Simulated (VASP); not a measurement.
# YSb (Fm-3m) in VASP: notebook, part 2 of 2

VASP 6.6.1. The steps go on from the part before.

### Step 3. Single point, PBEsol

This run uses another cell than the first one, of 26.04 Å³/atom, 1.034 times its volume.

INCAR

```
SYSTEM = YSb
  ALGO = Normal
  EDIFF = 1E-6
  ENCUT = 520
  GGA = PS
  ISIF = 2
  ISMEAR = 0
  LASPH = .True.
  LCHARG = .False.
  LREAL = .False.
  LWAVE = .False.
  NBANDS = 15
  NELM = 100
  PREC = Accurate
  SIGMA = 0.1
```

KPOINTS

```
k-points
0
Gamma
  12 12 12
  0 0 0
```

POSCAR

```
YSb
1.0
    0.0000000000      2.9638589992      2.9638589992
    2.9638589992      0.0000000000      2.9638589992
    2.9638589992      2.9638589992      0.0000000000
Y Sb
1 1
Direct
    0.5000000000      0.5000000000      0.5000000000
    0.0000000000      0.0000000000      0.0000000000
```

Potentials or basis: VASP PAW PBE potentials, release 64 (Y_sv, Sb).

On the command line:

```console
$ cat potpaw_PBE.64/Y_sv/POTCAR potpaw_PBE.64/Sb/POTCAR > POTCAR
$ mpirun -np 1 vasp_std > vasp.out
```

OUTCAR:

```text
SYSTEM = YSb
   EDIFF = 1E-6
   ENCUT = 520
   GGA = PS
   ISIF = 2
   ISMEAR = 0
   LASPH = .True.
   LREAL = .False.
   NELM = 100
   PREC = Accurate

 ion  position               nearest neighbor table
   1  0.500  0.500  0.500-   2 2.96   2 2.96   2 2.96   2 2.96   2 2.96   2 2.96
   2  0.000  0.000  0.000-   1 2.96   1 2.96   1 2.96   1 2.96   1 2.96   1 2.96

  LATTYP: Found a face centered cubic cell.
 ALAT       =     5.9277179984

  Lattice vectors:

 A1 = (   0.0000000000,   2.9638589992,   2.9638589992)
 A2 = (   2.9638589992,   0.0000000000,   2.9638589992)
 A3 = (   2.9638589992,   2.9638589992,   0.0000000000)

Analysis of symmetry for initial positions (statically):
=====================================================================
 Subroutine PRICEL returns:
 Original cell was already a primitive cell.

 Routine SETGRP: Setting up the symmetry group for a
 face centered cubic supercell.

 Subroutine GETGRP returns: Found 48 space group operations
 (whereof 48 operations were pure point group operations)
 out of a pool of 48 trial point group operations.

The static configuration has the point symmetry O_h .

Analysis of symmetry for dynamics (positions and initial velocities):
=====================================================================
 Subroutine PRICEL returns:
 Original cell was already a primitive cell.

 Routine SETGRP: Setting up the symmetry group for a
 face centered cubic supercell.

 Subroutine GETGRP returns: Found 48 space group operations
 (whereof 48 operations were pure point group operations)
 out of a pool of 48 trial point group operations.

The dynamic configuration has the point symmetry O_h .

 Subroutine INISYM returns: Found 48 space group operations
 (whereof 48 operations are pure point group operations),
 and found     1 'primitive' translations

----------------------------------------------------------------------------------------

                                     Primitive cell

  volume of cell :      52.0718

  direct lattice vectors                    reciprocal lattice vectors
     0.000000000  2.963858999  2.963858999    -0.168698983  0.168698983  0.168698983
     2.963858999  0.000000000  2.963858999     0.168698983 -0.168698983  0.168698983
     2.963858999  2.963858999  0.000000000     0.168698983  0.168698983 -0.168698983

  length of vectors
     4.191529594  4.191529594  4.191529594     0.292195210  0.292195210  0.292195210

  position of ions in fractional coordinates (direct lattice)
     0.500000000  0.500000000  0.500000000
     0.000000000  0.000000000  0.000000000

  ion indices of the primitive-cell ions
   primitive index   ion index
                 1           1
                 2           2

----------------------------------------------------------------------------------------

 KPOINTS: k-points

Automatic generation of k-mesh.
 Grid dimensions read from file:
 generate k-points for:   12   12   12

 Generating k-lattice:

  Cartesian coordinates                     Fractional coordinates (reciprocal lattice)
    -0.014058249  0.014058249  0.014058249     0.083333333  0.000000000  0.000000000
     0.014058249 -0.014058249  0.014058249     0.000000000  0.083333333  0.000000000
     0.014058249  0.014058249 -0.014058249     0.000000000  0.000000000  0.083333333

  Length of vectors
     0.024349601  0.024349601  0.024349601

  Shift w.r.t. Gamma in fractional coordinates (k-lattice)
     0.000000000  0.000000000  0.000000000

 Subroutine IBZKPT returns following result:
 ===========================================

 Found     72 irreducible k-points:

 Following reciprocal coordinates:
            Coordinates               Weight
  0.000000  0.000000  0.000000      1.000000
  0.083333  0.000000  0.000000      8.000000
  0.166667  0.000000  0.000000      8.000000
  0.250000  0.000000  0.000000      8.000000
  0.333333  0.000000  0.000000      8.000000
  0.416667  0.000000  0.000000      8.000000
[... 16 lines left out ...]
  0.500000  0.166667  0.000000     24.000000
 -0.416667  0.166667  0.000000     24.000000
 [... further k-points ...]
   k-points           NKPTS =     72   k-points in BZ     NKDIM =     72   number of bands    NBANDS=     15
   number of dos      NEDOS =    301   number of ions     NIONS =      2
   total plane-waves  NPLWV =  32768
   dimension x,y,z NGX =    32 NGY =   32 NGZ =   32
   dimension x,y,z NGXF=    64 NGYF=   64 NGZF=   64
   ions per type =               1   1
   NGX,Y,Z   is equivalent  to a cutoff of  12.69, 12.69, 12.69 a.u.
   NGXF,Y,Z  is equivalent  to a cutoff of  25.38, 25.38, 25.38 a.u.
 SYSTEM =  YSb
   PREC   = accura    normal or accurate (medium, high low for compatibility)
   ISTART =      0    job   : 0-new  1-cont  2-samecut
   ICHARG =      2    charge: 1-file 2-atom 10-const
   ISPIN  =      1    spin polarized calculation?
   LNONCOLLINEAR =      F non collinear calculations
   LSORBIT =      F    spin-orbit coupling
   LASPH  =      T    aspherical Exc in radial PAW
   ENCUT  =  520.0 eV  38.22 Ry    6.18 a.u.   7.79  7.79  7.79*2*pi/ulx,y,z
   NELM   =    100;   NELMIN=  2; NELMDL= -5     # of ELM steps
   EDIFF  = 0.1E-05   stopping-criterion for ELM
   LREAL  =      F    real-space projection
   EDIFFG = 0.1E-04   stopping-criterion for IOM
   NSW    =      0    number of steps for IOM
   IBRION =     -1    ionic relax: 0-MD 1-quasi-New 2-CG
   NFREE  =      0    steps in history (QN), initial steepest desc. (CG)
   ISIF   =      2    stress and relaxation
   ISYM   =      2    0-nonsym 1-usesym 2-fastsym
   POTIM  = 0.5000    time-step for ionic-motion
   TEBEG  =    0.0;   TEEND  =   0.0 temperature during run
   PSTRESS=    0.0 pullay stress
   NELECT =      16.0000    total number of electrons
   NUPDOWN=      -1.0000    fix difference up-down
   EMIN   =  10.00;   EMAX   =-10.00  energy-range for DOS
   EFERMI =   0.00;   METHOD = LEGACY
   ISMEAR =     0;   SIGMA  =   0.10  broadening in eV -4-tet -1-fermi 0-gaus
   EFERMI_NEDOS =   21; number of points for ismear=-14 and -15
   IALGO  =     38    algorithm
   IMIX   =      4    mixing-type and parameters
     AMIX     =   0.40;   BMIX     =  1.00
     AMIX_MAG =   1.60;   BMIX_MAG =  1.00
  volume/ion in A,a.u.               =      26.04       175.70
  Fermi-wavevector in a.u.,A,eV,Ry     =   1.104707  2.087594 16.604259  1.220379
  Thomas-Fermi vector in A             =   2.241184
   LORBIT       =      0    0 simple, 1 ext, 2 COOP (PROOUT), +10 PAW based schemes
   GGA     = PS    functional components
   LHFCALC =     F    Hartree Fock is set to
   AEXX    =    0.0000 exact exchange contribution
   IVDW    =     0    specifies the selected vdW correction
   LEPSILON=     F    determine dielectric tensor
   LRPA    =     F    only Hartree local field effects (RPA)
 non-spin polarized calculation
 Gauss-broadening in eV      SIGMA  =   0.10
  energy-cutoff  :      520.00
  volume of cell :       52.07
 maximum number of plane-waves:      1424
   NGX = 15   NGY = 15   NGZ = 15

 number of electron      15.9999999 magnetization

 Free energy of the ion-electron system (eV)
  ---------------------------------------------------
  ext. energy  EPLUGINS =         0.00000000
  ---------------------------------------------------
  free energy    TOTEN  =       -13.66694966 eV

  energy without entropy =      -13.66515033  energy(sigma->0) =      -13.66605000

 E-fermi :   6.0010     XC(G=0): -10.3532

 val. band max:        5.9639943488   @ k =   0.5000   0.4167   0.0000
 cond. band min:       6.0113446690   @ k =   0.2500   0.2500   0.0000
 fundamental gap:      0.0473503203
 Fermi energy:         6.0009889042

 k-point     1 :       0.0000    0.0000    0.0000
  band No.  band energies     occupation
      1     -36.2473      2.00000
      2     -16.2813      2.00000
      3     -16.2813      2.00000
      4     -16.2813      2.00000
      5      -4.3030      2.00000
      6       7.0719      0.00000
      7       7.0719      0.00000
      8       7.0719      0.00000
      9       7.1036      0.00000
     10       7.1036      0.00000
     11       7.1036      0.00000
     12       7.9248      0.00000
     13       7.9248      0.00000
     14      11.1193      0.00000
[... 401 lines left out ...]
      2     -16.4480      2.00000
      3     -16.3216      2.00000
      4     -16.2938      2.00000
      5      -2.4790      2.00000
      6       1.8364      2.00000
      7       3.8376      2.00000
      8       4.1791      2.00000
      9       8.7442      0.00000
     10       9.0936      0.00000
     11       9.2482      0.00000
     12      11.0180      0.00000
     13      11.6667      0.00000
     14      12.3254      0.00000
     15      14.7392      0.00000

 [... further k-points ...]
[... 5 lines left out ...]
  --------------------------------------------------------------------------------------
  -------------------------------------------------------------------------------------
  Total        2.4359219      2.4359219      2.4359219      0.0000000     -0.0000000     -0.0000000
  in kB       74.9499463     74.9499463     74.9499463      0.0000000     -0.0000000     -0.0000000
  external PRESSURE =      74.9499463 kB  Pullay stress =       0.0000000 kB

 VOLUME and BASIS-vectors are now :
 -----------------------------------------------------------------------------
  energy-cutoff  :      520.00
  volume of cell :       52.07
      direct lattice vectors                 reciprocal lattice vectors
     0.000000000  2.963858999  2.963858999    -0.168698983  0.168698983  0.168698983
     2.963858999  0.000000000  2.963858999     0.168698983 -0.168698983  0.168698983
     2.963858999  2.963858999  0.000000000     0.168698983  0.168698983 -0.168698983

 POSITION                                       TOTAL-FORCE (eV/Angst)
 -----------------------------------------------------------------------------------
      2.96386      2.96386      2.96386         0.000000     -0.000000      0.000000
      0.00000      0.00000      0.00000        -0.000000      0.000000     -0.000000
 -----------------------------------------------------------------------------------
    total drift:                               -0.000000     -0.000000      0.000000

  FREE ENERGIE OF THE ION-ELECTRON SYSTEM (eV)
  ---------------------------------------------------
  free  energy   TOTEN  =       -13.6669496602 eV

  energy  without entropy=      -13.6651503312  energy(sigma->0) =      -13.66605000
```

stdout:

```text
POSCAR found type information on POSCAR Y Sb
 POSCAR found :  2 types and       2 ions
 scaLAPACK will be used
 -----------------------------------------------------------------------------
|                                                                             |
|                                                                             |
|     You enforced a specific xc type in the INCAR file but a different       |
|     I HOPE YOU KNOW WHAT YOU ARE DOING!                                     |
|                                                                             |
 -----------------------------------------------------------------------------

 LDA part: xc-table for (Slater+PW92), standard interpolation
 POSCAR, INCAR and KPOINTS ok, starting setup
 FFT: planning ... GRIDC
 FFT: planning ... GRID_SOFT
 FFT: planning ... GRID
 WAVECAR not read
 entering main loop
```

Run time: 20 s. Hardware: 1 thread of Intel Xeon 6975P-C (Granite Rapids), shared host; peak memory 0.23 GiB.

What came out:

| Item | Value |
| --- | --- |
| Free energy | -13.6669 eV |
| Pressure | 7.5 GPa |
| Band gap on the k mesh | none (metal or under the smearing width) |

Levels at points of the mesh, in eV from the Fermi level:
```
           k point  band 5  band 6  band 7  band 8  band 9  band 10  band 11  band 12
(0.00, 0.00, 0.00)  -10.30    1.07    1.07    1.07    1.10     1.10     1.10     1.92
(0.50, 0.00, 0.00)   -8.40   -4.58   -1.94   -1.94    3.26     3.26     3.62     3.67
(0.50, 0.50, 0.00)   -8.93   -3.00   -0.71   -0.57   -0.57     2.92     3.59     4.08
```

Caveat: the PAW data sets were made with another functional, which shifts forces and pressure a little.
